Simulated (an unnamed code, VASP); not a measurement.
# MoSe2 in two plane-wave programs

Wanted: the spread between two codes on one cell, functional and k mesh.

Calculated with the unnamed code; plane waves, with VASP 6.6.1 beside it; band structure at PBE and G0W0 gap at PBE.

The database entry behind the starting cell has ideal inner coordinates that were not refined, so it need not match the best structure at ambient conditions.

## Step 1: Set-up

It takes space group P6_3/mmc (No. 194, hexagonal). The conventional cell has a = 3.288 Å, b = 3.288 Å, c = 12.900 Å, α = 90.00°, β = 90.00°, γ = 120.00°. Mo has 6 Se at 2.49 Å nearest. Se has 3 Mo at 2.49 Å nearest. Farther neighbours and most contacts between anions are not listed.

## Step 2: unnamed code: band structure, PBE

The unnamed code runs on its default PAW (the set named soft_2) files.

The same path points are solved in both programs, so levels can be compared one by one.

Input file input.yaml:

```yaml
crystal:
  lattice:
    - [3.288, 0.0, 0.0]
    - [-1.644, 2.8474915276, 0.0]
    - [0.0, 0.0, 12.9]
  atoms:
    - { symbol: Mo, position: [0.3333333333, 0.6666666667, 0.25] }
    - { symbol: Mo, position: [0.6666666667, 0.3333333333, 0.75] }
    - { symbol: Se, position: [0.3333333333, 0.6666666667, 0.625] }
    - { symbol: Se, position: [0.6666666667, 0.3333333333, 0.125] }
    - { symbol: Se, position: [0.3333333333, 0.6666666667, 0.875] }
    - { symbol: Se, position: [0.6666666667, 0.3333333333, 0.375] }
hamiltonian:
  xc: pbe
  pseudopotentials: { kind: paw }
kpoints:
  mp_grid: { grid: [6, 6, 2] }
  band_path:
    path:
      - [0.0, 0.0, 0.0]
      - [0.13636, 0.0, 0.0]
      - [0.31818, 0.0, 0.0]
      - [0.5, 0.0, 0.0]
      - [0.4697, 0.06061, 0.0]
      - [0.40909, 0.18182, 0.0]
      - [0.34848, 0.30303, 0.0]
      - [0.30303, 0.30303, 0.0]
      - [0.18182, 0.18182, 0.0]
      - [0.06061, 0.06061, 0.0]
      - [0.0, 0.0, 0.0]
      - [0.0, 0.0, 0.18182]
      - [0.0, 0.0, 0.36364]
      - [0.0, 0.0, 0.5]
      - [0.13636, 0.0, 0.5]
      - [0.31818, 0.0, 0.5]
      - [0.5, 0.0, 0.5]
      - [0.4697, 0.06061, 0.5]
      - [0.40909, 0.18182, 0.5]
      - [0.34848, 0.30303, 0.5]
      - [0.30303, 0.30303, 0.5]
      - [0.18182, 0.18182, 0.5]
      - [0.06061, 0.06061, 0.5]
      - [0.5, 0.0, 0.5]
      - [0.5, 0.0, 0.31818]
      - [0.5, 0.0, 0.13636]
      - [0.5, 0.0, 0.0]
      - [0.33333, 0.33333, 0.13636]
      - [0.33333, 0.33333, 0.31818]
      - [0.33333, 0.33333, 0.5]
    npoints: 1
scf:
  occupations: { method: gaussian, width: 0.01 }
  n_extra_bands: 9
output:
  forces: true
  stress: true
  eigenvalues: true
  write_density: true
  write_potential: true
  elf: true
  volumetric_format: npy
```

Launch:

```
> dft run input.yaml --threads 4 --pin off --max-ram 9216MiB --backend cpu --events-out ev --progress --plain --runs-dir out
```

Numbers of over 12 decimals in the logs are rounded to 6 here.

The program printed:

```text
scf.n_extra_bands = 9 over 46 filled bands (N_el = 92.0): the run solves 55 bands
Engine: dft, aarch64-unknown-linux-gnu
Pseudopotentials: kind: paw
Pseudopotential: Mo, paw, valence charge 14, recommended cutoff 420 eV (normal), Mo.paw
Pseudopotential: Se, paw, valence charge 16, recommended cutoff 420 eV (normal), Se.paw
Functional definition: PBE
  parameter kappa = 0.804
  parameter beta = 0.066725
  exchange = pbe_x(kappa = kappa, mu = beta*pi^2/3)
  correlation = pbe_c(beta = beta)
Crystal: 6 atoms, lattice volume = 120.777 Å³
Basis set: ecut = 420 eV, 2395 PW (Γ), exchange–correlation on 48×48×180 points (8 copies of the dense FFT grid, shifted against one another)
Bands: 55, of which v1, the nominal top of the filled ones, is band 46 counted from 1 (45 counted from 0)
Symmetry: 24 space group operations
Space group: P63/mmc (ITA 194), of the structure as read, at distance tolerance 4.9e-5 Å
k-points: 14 of 72
Non-local potential: Mo, projectors of the file, l = 0: 3, l = 1: 2, l = 2: 2, l = 3: 1
Non-local potential: Se, projectors of the file, l = 0: 2, l = 1: 2, l = 2: 3, l = 3: 1
PAW form: soft (Blöchl's): semilocal exchange-correlation on the pseudo side does not see the compensation charge
PAW one-centre angular grid: Mo, 590 points (default); XC on 64 Gauss nodes
PAW one-centre angular grid: Se, 590 points (default); XC on 64 Gauss nodes
Initial density: superposition of atomic densities (neutral atoms: chi_scale 0, normalization atom), corrected by the library's trained network
Initial wavefunctions: pseudopotential atomic-orbital guess
Functional: x = pbe(κ = 0.804, μ = 0.219515), c = pbe(β = 0.066725)
SCF iter   1: F=—  HF=-31792.205758 eV  |F-HF|=—  |Δ(HF+E_count)|=         —  Δρ=4.87e-3  dr2=7.61e-3  ethr=1.77e-3  ⟨swp⟩=6.5  Hψ=2691  notcnv=0
preconditioner: auto → Resta (q_TF=auto, 2.607 Å⁻¹)  ε∞=6.8  [insulator: Δε(μ)=0.895 eV  Ē_g=8.424 eV  σ=0.010 eV  W_gap=1.00  n_scr=40 (ndim 8)  ℏωp=20.3 eV  f_vac=0.059  D(μ)=0.00/eV (n_scr^D=0)  ε∞_Penn≈6.8]
SCF iter   2: F=—  HF=-31792.214751 eV  |F-HF|=—  |Δ(HF+E_count)|=   8.99e-3  Δρ=2.81e-3  dr2=2.37e-3  ethr=8.28e-6  ⟨swp⟩=2.1  Hψ=1308  notcnv=0  defer=16
SCF iter   3: F=—  HF=-31792.218826 eV  |F-HF|=—  |Δ(HF+E_count)|=   4.07e-3  Δρ=9.22e-4  dr2=1.56e-3  ethr=2.58e-6  ⟨swp⟩=2.1  Hψ=1208  notcnv=0  defer=16
SCF iter   4: F=—  HF=-31792.218824 eV  |F-HF|=—  |Δ(HF+E_count)|=   1.73e-6  Δρ=1.09e-4  dr2=8.89e-6  ethr=1.69e-6  ⟨swp⟩=2.2  Hψ=1094  notcnv=0  defer=16
SCF iter   5: F=—  HF=-31792.218817 eV  |F-HF|=—  |Δ(HF+E_count)|=   7.56e-6  Δρ=3.19e-5  dr2=1.55e-6  ethr=9.67e-9  ⟨swp⟩=2.0  Hψ=1334  notcnv=0  defer=16
SCF iter   6: F=—  HF=-31792.218818 eV  |F-HF|=—  |Δ(HF+E_count)|=   1.01e-6  Δρ=9.98e-6  dr2=3.29e-7  ethr=1.69e-9  ⟨swp⟩=2.0  Hψ=981  notcnv=0  defer=16
SCF iter   7: F=-31792.218818 eV  HF=-31792.218818 eV  |F-HF|=2.05e-8  |Δ(HF+E_count)|=   1.01e-7  Δρ=3.97e-6  dr2=3.63e-8  ethr=1.09e-10  ⟨swp⟩=12.9  Hψ=5357  notcnv=0
SCF 1 converged in 7 iterations: F = -31792.218818 eV  dr2 = 3.63e-8
  greatest PAW one-centre occupation: 1.000 electrons in one spin orbital (limit 2), on the Se atom at site 5 (counted from 0), in its partial waves of l = 2
NSCF: frozen V_eff on 30 k-points
SCF converged after 7 iterations
Free energy (F): -31792.218818 eV
Harris-Foulkes:  -31792.218818 eV  (|F-HF|=2.05e-8)
Internal energy: -31792.218818 eV  (E = F + TS)
E sigma→0 (E₀):  -31792.218818 eV
Fermi energy:    13.030211 eV
--- Per-component energies (eV) ---
  E_band       = -1628.648966
  E_kinetic    = 1365.639891
  E_local      = -12145.303957  (includes V_loc(G=0)·N_el)
  E_nonlocal   = -2095.751596
  E_hartree    = 5758.058929
  E_xc         = -788.293542
  E_vxc        = -856.828411  (∫ρ·V_xc dr)
  E_paw        = -14048.199840  (= ΣΔE_a)
  E_vpaw       = 587.484509  (= ΣTr[D̂ρ^β])
  E_aug_tail   = -0.002290  (compensation charges beyond the density's cutoff)
  E_ewald      = -9838.366413
  E_smearing   = -0.000000  (= −TS)
  E_closure    = 0.000000  (closes the sum)
  Σ components = -31792.218818   (vs F -31792.218818, Δ=0.00e0)
--- Forces (eV/Å), atoms counted from 1 ---
  atom   1  Mo    -0.00000000    -0.00000000    -0.00000000
  atom   2  Mo     0.00000000     0.00000000     0.00000000
  atom   3  Se    -0.00000000     0.00000000    -1.10841561
  atom   4  Se    -0.00000000    -0.00000000    -1.10841561
  atom   5  Se    -0.00000000     0.00000000     1.10841561
  atom   6  Se    -0.00000000    -0.00000000     1.10841561
  max |Σ_I F_I| component: 2.22e-16 eV/Å
--- Stress (GPa, compression-positive) ---
        6.215419       0.000000       0.000000
        0.000000       6.215419       0.000000
        0.000000       0.000000      11.661220
  P = ⅓ Tr σ = 8.0307 GPa (80.307 kbar)
--- Band table (eV; the first three rows and the last of 14) ---
  k-point 0: bands = [... 42 lower, 10.7567, 11.5052, 11.7086, 12.5863, 14.9949, 14.9949, 15.0456, 15.0456, ... 5 higher]
  k-point 1: bands = [... 42 lower, 10.7373, 10.7373, 12.3905, 12.3905, 15.0123, 15.0123, 15.0123, 15.0123, ... 5 higher]
  k-point 2: bands = [... 42 lower, 10.7810, 11.4746, 11.7416, 11.9035, 14.1867, 14.4440, 14.7269, 14.7677, ... 5 higher]
  k-point 13: bands = [... 42 lower, 9.9790, 9.9790, 12.0029, 12.0029, 13.4761, 13.4761, 14.7969, 14.7969, ... 5 higher]
```

The job ended after 3 s (4 threads of Arm Neoverse V1, shared host; peak memory 0.48 GiB).

## Step 3: VASP: band structure, PBE

The same cell, functional, mesh and smearing now go to VASP, with its own data sets and cutoff.

Lines of VASP's logs that name or quote its potential files are left out.

Input file INCAR:

```
SYSTEM = MoSe2
PREC = Accurate
ENCUT = 370
EDIFF = 1E-08
NELM = 100
ISMEAR = 0
SIGMA = 0.01
LREAL = .FALSE.
ALGO = Normal
GGA = PE
NBANDS = 32
LASPH = .TRUE.
LORBIT = 11
LWAVE = .TRUE.
LCHARG = .FALSE.
KPAR = 8
```

Input file POSCAR:

```
MoSe2
1.0
    3.2880000000      0.0000000000      0.0000000000
   -1.6440000000      2.8474915276      0.0000000000
    0.0000000000      0.0000000000     12.9000000000
Mo Se
2 4
Direct
    0.3333333333      0.6666666667      0.2500000000
    0.6666666667      0.3333333333      0.7500000000
    0.3333333333      0.6666666667      0.6250000000
    0.6666666667      0.3333333333      0.1250000000
    0.3333333333      0.6666666667      0.8750000000
    0.6666666667      0.3333333333      0.3750000000
```

Input file KPOINTS:

```
Automatic mesh
0
Gamma
6 6 2
0 0 0
```

Input file KPOINTS_OPT:

```
Line mode
12
Line-mode
Reciprocal
  0.00000000   0.00000000   0.00000000 GAMMA
  0.50000000   0.00000000   0.00000000 M

  0.50000000   0.00000000   0.00000000 M
  0.33333333   0.33333333   0.00000000 K

  0.33333333   0.33333333   0.00000000 K
  0.00000000   0.00000000   0.00000000 GAMMA

  0.00000000   0.00000000   0.00000000 GAMMA
  0.00000000   0.00000000   0.50000000 A

  0.00000000   0.00000000   0.50000000 A
  0.50000000   0.00000000   0.50000000 L

  0.50000000   0.00000000   0.50000000 L
  0.33333333   0.33333333   0.50000000 H

  0.33333333   0.33333333   0.50000000 H
  0.00000000   0.00000000   0.50000000 A

  0.50000000   0.00000000   0.50000000 L
  0.50000000   0.00000000   0.00000000 M

  0.33333333   0.33333333   0.00000000 K
  0.33333333   0.33333333   0.50000000 H
```

Potentials, in the order of the species: Mo_sv_GW and Se_GW (PBE family, release 64).

Launch:

```
> mpirun -np 8 vasp_std
```

The program printed:

```text
[banner, memory and clock lines left out]
running    8 mpi-ranks, on    1 nodes
 distrk:  each k-point on    1 cores,    8 groups
 distr:  one band on    1 cores,    1 groups

 POSCAR found type information on POSCAR MoSe
 POSCAR found :  2 types and       6 ions
|                                                                             |
|           W    W    AA    RRRRR   N    N  II  N    N   GGGG   !!!           |
|           W    W   A  A   R    R  NN   N  II  NN   N  G    G  !!!           |
|           W    W  A    A  R    R  N N  N  II  N N  N  G       !!!           |
|           W WW W  AAAAAA  RRRRR   N  N N  II  N  N N  G  GGG   !            |
|           WW  WW  A    A  R   R   N   NN  II  N   NN  G    G                |
|           W    W  A    A  R    R  N    N  II  N    N   GGGG   !!!           |
|                                                                             |
|     For optimal performance we recommend to set                             |
|       NCORE = 2 up to number-of-cores-per-socket                            |
|     NCORE specifies how many cores store one orbital (NPAR=cpu/NCORE).      |
|     This setting can greatly improve the performance of VASP for DFT.       |
|     The default, NCORE=1 might be grossly inefficient on modern             |
|     multi-core architectures or massively parallel machines. Do your        |
|     Unfortunately you need to use the default for GW and RPA                |
|     calculations (for HF NCORE is supported but not extensively tested      |
|     yet).                                                                   |
|                                                                             |

 LDA part: xc-table for (Slater+PW92), standard interpolation
 POSCAR, INCAR and KPOINTS ok, starting setup
 FFT: planning ... GRIDC
 FFT: planning ... GRID_SOFT
 FFT: planning ... GRID
 WAVECAR not read
 entering main loop
       N       E                     dE             d eps       ncg     rms          rms(c)
DAV:   1     0.377631196420E+03    0.37763E+03   -0.24168E+04  1040   0.120E+03
DAV:   2    -0.123053295790E+02   -0.38994E+03   -0.38118E+03  1360   0.493E+02
DAV:   3    -0.450856445170E+02   -0.32780E+02   -0.32524E+02  1248   0.127E+02
DAV:   4    -0.466333480929E+02   -0.15477E+01   -0.15422E+01  1408   0.311E+01
DAV:   5    -0.466979363698E+02   -0.64588E-01   -0.64459E-01  1408   0.534E+00    0.134E+01
DAV:   6    -0.427530098875E+02    0.39449E+01   -0.42134E+01  1536   0.430E+01    0.685E+00
DAV:   7    -0.413407347669E+02    0.14123E+01   -0.97862E+00  1584   0.212E+01    0.356E+00
DAV:   8    -0.412923474182E+02    0.48387E-01   -0.65181E-01  1264   0.484E+00    0.766E-01
DAV:   9    -0.412969712401E+02   -0.46238E-02   -0.65899E-02  1488   0.138E+00    0.354E-01
DAV:  10    -0.412957008871E+02    0.12704E-02   -0.91622E-03  1576   0.863E-01    0.114E-01
DAV:  11    -0.412956705133E+02    0.30374E-04   -0.10718E-03  1432   0.229E-01    0.402E-02
DAV:  12    -0.412956760994E+02   -0.55861E-05   -0.22772E-04  1136   0.759E-02    0.133E-02
DAV:  13    -0.412956798656E+02   -0.37662E-05   -0.65923E-05  1512   0.444E-02    0.897E-03
DAV:  14    -0.412956796819E+02    0.18368E-06   -0.11030E-05  1448   0.230E-02    0.148E-03
DAV:  15    -0.412956800662E+02   -0.38429E-06   -0.11035E-06  1168   0.525E-03    0.603E-04
DAV:  16    -0.412956801008E+02   -0.34581E-07   -0.14560E-07  1232   0.203E-03    0.208E-04
DAV:  17    -0.412956801713E+02   -0.70479E-07   -0.20198E-08   904   0.848E-04    0.126E-04
DAV:  18    -0.412956801394E+02    0.31844E-07   -0.24226E-09   768   0.463E-04    0.651E-05
DAV:  19    -0.412956801473E+02   -0.79126E-08   -0.66408E-10   784   0.231E-04
   1 F= -.41295680E+02 E0= -.41295680E+02  d E =0.000000E+00
 Start KPOINTS_OPT (optional k-point list driver)
k-point batch [1-14\108]
       N       E                     dE             ncg
DAV:   1    -0.134114883788E+04   -0.13389E+05     1064
DAV:   2    -0.688380986553E+04   -0.55427E+04     1336
DAV:   3    -0.735867178189E+04   -0.47486E+03     1264
DAV:   4    -0.738366271517E+04   -0.24991E+02     1416
DAV:   5    -0.738477208307E+04   -0.11094E+01     1504
DAV:   6    -0.738483106822E+04   -0.58985E-01     1488
DAV:   7    -0.738483773158E+04   -0.66634E-02     1456
DAV:   8    -0.738483858081E+04   -0.84922E-03     1480
DAV:   9    -0.738483868035E+04   -0.99541E-04     1232
DAV:  10    -0.738483869147E+04   -0.11117E-04     1272
DAV:  11    -0.738483869281E+04   -0.13445E-05      952
DAV:  12    -0.738483869299E+04   -0.17464E-06      792
DAV:  13    -0.738483869301E+04   -0.22422E-07      776
DAV:  14    -0.738483869301E+04   -0.36644E-08      784
[...]
k-point batch [99-108\108]
       N       E                     dE             ncg
DAV:   1     0.548858694609E+04   -0.19536E+05      744
DAV:   2     0.178161752552E+04   -0.37070E+04      952
DAV:   3     0.147909736342E+04   -0.30252E+03      864
DAV:   4     0.146137584523E+04   -0.17722E+02     1000
DAV:   5     0.146052675158E+04   -0.84909E+00     1008
DAV:   6     0.146046768588E+04   -0.59066E-01     1072
DAV:   7     0.146046350435E+04   -0.41815E-02      928
DAV:   8     0.146046305812E+04   -0.44623E-03     1064
DAV:   9     0.146046302624E+04   -0.31881E-04      848
DAV:  10     0.146046302348E+04   -0.27618E-05      840
DAV:  11     0.146046302329E+04   -0.19102E-06      536
DAV:  12     0.146046302327E+04   -0.16175E-07      560
DAV:  13     0.146046302327E+04   -0.12187E-08      520
 writing wavefunctions
```

From OUTCAR (step 3):

```text
ion  position               nearest neighbor table
   1  0.333  0.667  0.250-   4 2.49   6 2.49   4 2.49   6 2.49   4 2.49   6 2.49
   2  0.667  0.333  0.750-   3 2.49   5 2.49   3 2.49   5 2.49   3 2.49   5 2.49
   3  0.333  0.667  0.625-   2 2.49   2 2.49   2 2.49
   4  0.667  0.333  0.125-   1 2.49   1 2.49   1 2.49
   5  0.333  0.667  0.875-   2 2.49   2 2.49   2 2.49
   6  0.667  0.333  0.375-   1 2.49   1 2.49   1 2.49

  LATTYP: Found a hexagonal cell.
 ALAT       =     3.2880000000
 C/A-ratio  =     3.9233576642

 Subroutine GETGRP returns: Found 24 space group operations
 (whereof 12 operations were pure point group operations)

The static configuration has the point symmetry D_3d.
 The point group associated with its full space group is D_6h.

 Found     14 irreducible k-points:

   k-points           NKPTS =     14   k-points in BZ     NKDIM =     14   number of bands    NBANDS=     32

   dimension x,y,z NGX =    24 NGY =   24 NGZ =   84
   dimension x,y,z NGXF=    48 NGYF=   48 NGZF=  168

   ENCUT  =  370.0 eV  27.19 Ry    5.21 a.u.   5.16  5.16 20.23*2*pi/ulx,y,z

   NELECT =      52.0000    total number of electrons

 k-points in reciprocal lattice and weights: Automatic mesh
   0.00000000  0.00000000  0.00000000       0.014
   0.16666667  0.00000000  0.00000000       0.083
   0.33333333  0.00000000  0.00000000       0.083
   0.50000000 -0.00000000  0.00000000       0.042
   0.16666667  0.16666667  0.00000000       0.083
   0.33333333  0.16666667  0.00000000       0.167
   0.33333333  0.33333333  0.00000000       0.028
   0.00000000  0.00000000  0.50000000       0.014
   0.16666667  0.00000000  0.50000000       0.083
[...]
0.33333333  0.16666667  0.50000000       0.167
   0.33333333  0.33333333  0.50000000       0.028

 average (electrostatic) potential at core
       1-100.6189       2-100.6189       3 -52.0898       4 -52.0898       5 -52.0898
       6 -52.0898

 E-fermi :   6.7613

 k-point     1 :       0.0000    0.0000    0.0000
  band No.  band energies     occupation
    ...
     22       4.7088      2.00000
     23       4.7088      2.00000
     24       5.4607      2.00000
     25       5.6685      2.00000
     26       6.5468      2.00000
     27       8.9511      0.00000
     28       8.9514      0.00000
     29       9.0018      0.00000
     30       9.0039      0.00000
     31       9.2563      0.00000
    ...

 k-point     2 :       0.1667    0.0000    0.0000
  band No.  band energies     occupation
    ...
     22       4.1752      2.00000
     23       4.7367      2.00000
     24       5.4305      2.00000
     25       5.7041      2.00000
     26       5.8625      2.00000
     27       8.1426      0.00000
     28       8.3959      0.00000
     29       8.6859      0.00000
     30       8.7258      0.00000
     31       8.7547      0.00000
    ...

 k-point     3 :       0.3333    0.0000    0.0000
  band No.  band energies     occupation
    ...
     22       4.7594      2.00000
     23       4.7610      2.00000
     24       4.8712      2.00000
     25       4.8724      2.00000
     26       5.0897      2.00000
     27       7.8212      0.00000
     28       8.0215      0.00000
     29       8.1824      0.00000
     30       8.5455      0.00000
     31       8.8529      0.00000
    ...

  Total        4.6522158      4.6522158      8.8661682      0.0000000     -0.0000000      0.0000000
  in kB       61.7143954     61.7143954    117.6149664      0.0000000     -0.0000000      0.0000000
  external PRESSURE =      80.3479191 kB  Pullay stress =       0.0000000 kB

  energy-cutoff  :      370.00
  volume of cell :      120.78
      direct lattice vectors                 reciprocal lattice vectors
     3.288000000  0.000000000  0.000000000     0.304136253  0.175593148  0.000000000
    -1.644000000  2.847491528  0.000000000     0.000000000  0.351186295  0.000000000
     0.000000000  0.000000000 12.900000000     0.000000000  0.000000000  0.077519380

 POSITION                                       TOTAL-FORCE (eV/Angst)
 -----------------------------------------------------------------------------------
     -0.00000      1.89833      3.22500        -0.000000     -0.000000      0.000000
      1.64400      0.94916      9.67500         0.000000      0.000000      0.000000
     -0.00000      1.89833      8.06250        -0.000000      0.000000     -1.147369
      1.64400      0.94916      1.61250        -0.000000     -0.000000     -1.147369
     -0.00000      1.89833     11.28750        -0.000000      0.000000      1.147369
      1.64400      0.94916      4.83750        -0.000000     -0.000000      1.147369
 -----------------------------------------------------------------------------------
    total drift:                               -0.000000      0.000000     -0.000000

  FREE ENERGIE OF THE ION-ELECTRON SYSTEM (eV)
  ---------------------------------------------------
  free  energy   TOTEN  =       -41.2956801473 eV

  energy  without entropy=      -41.2956801473  energy(sigma->0) =      -41.29568015

 total charge
# of ion       s       p       d       f       tot
--------------------------------------------------
    1        2.105   6.030   3.117   0.023  11.275
    2        2.105   6.030   3.117   0.023  11.275
    3        1.469   2.315   0.071   0.000   3.855
    4        1.469   2.315   0.071   0.000   3.855
    5        1.469   2.315   0.071   0.000   3.855
    6        1.469   2.315   0.071   0.000   3.855
--------------------------------------------------
tot         10.086  21.319   6.518   0.047  37.970

[... 3 further parts left out ...]
```

This run has no spin polarisation, although Mo can carry a moment.

[end of part 1 of 2]

[Lines on the potential files, build, host, timing and source positions are cut from VASP's logs without a mark.]

[Logs are printed without paths, hosts, clocks, repeated set-up lines and the standing remarks that a program may print on its own settings, such as how far it seeks lower states.]

[Hosts, paths, dates, database ids (printed as entryN), source tags and the programs' standing remarks are cut or masked in the printed files.]
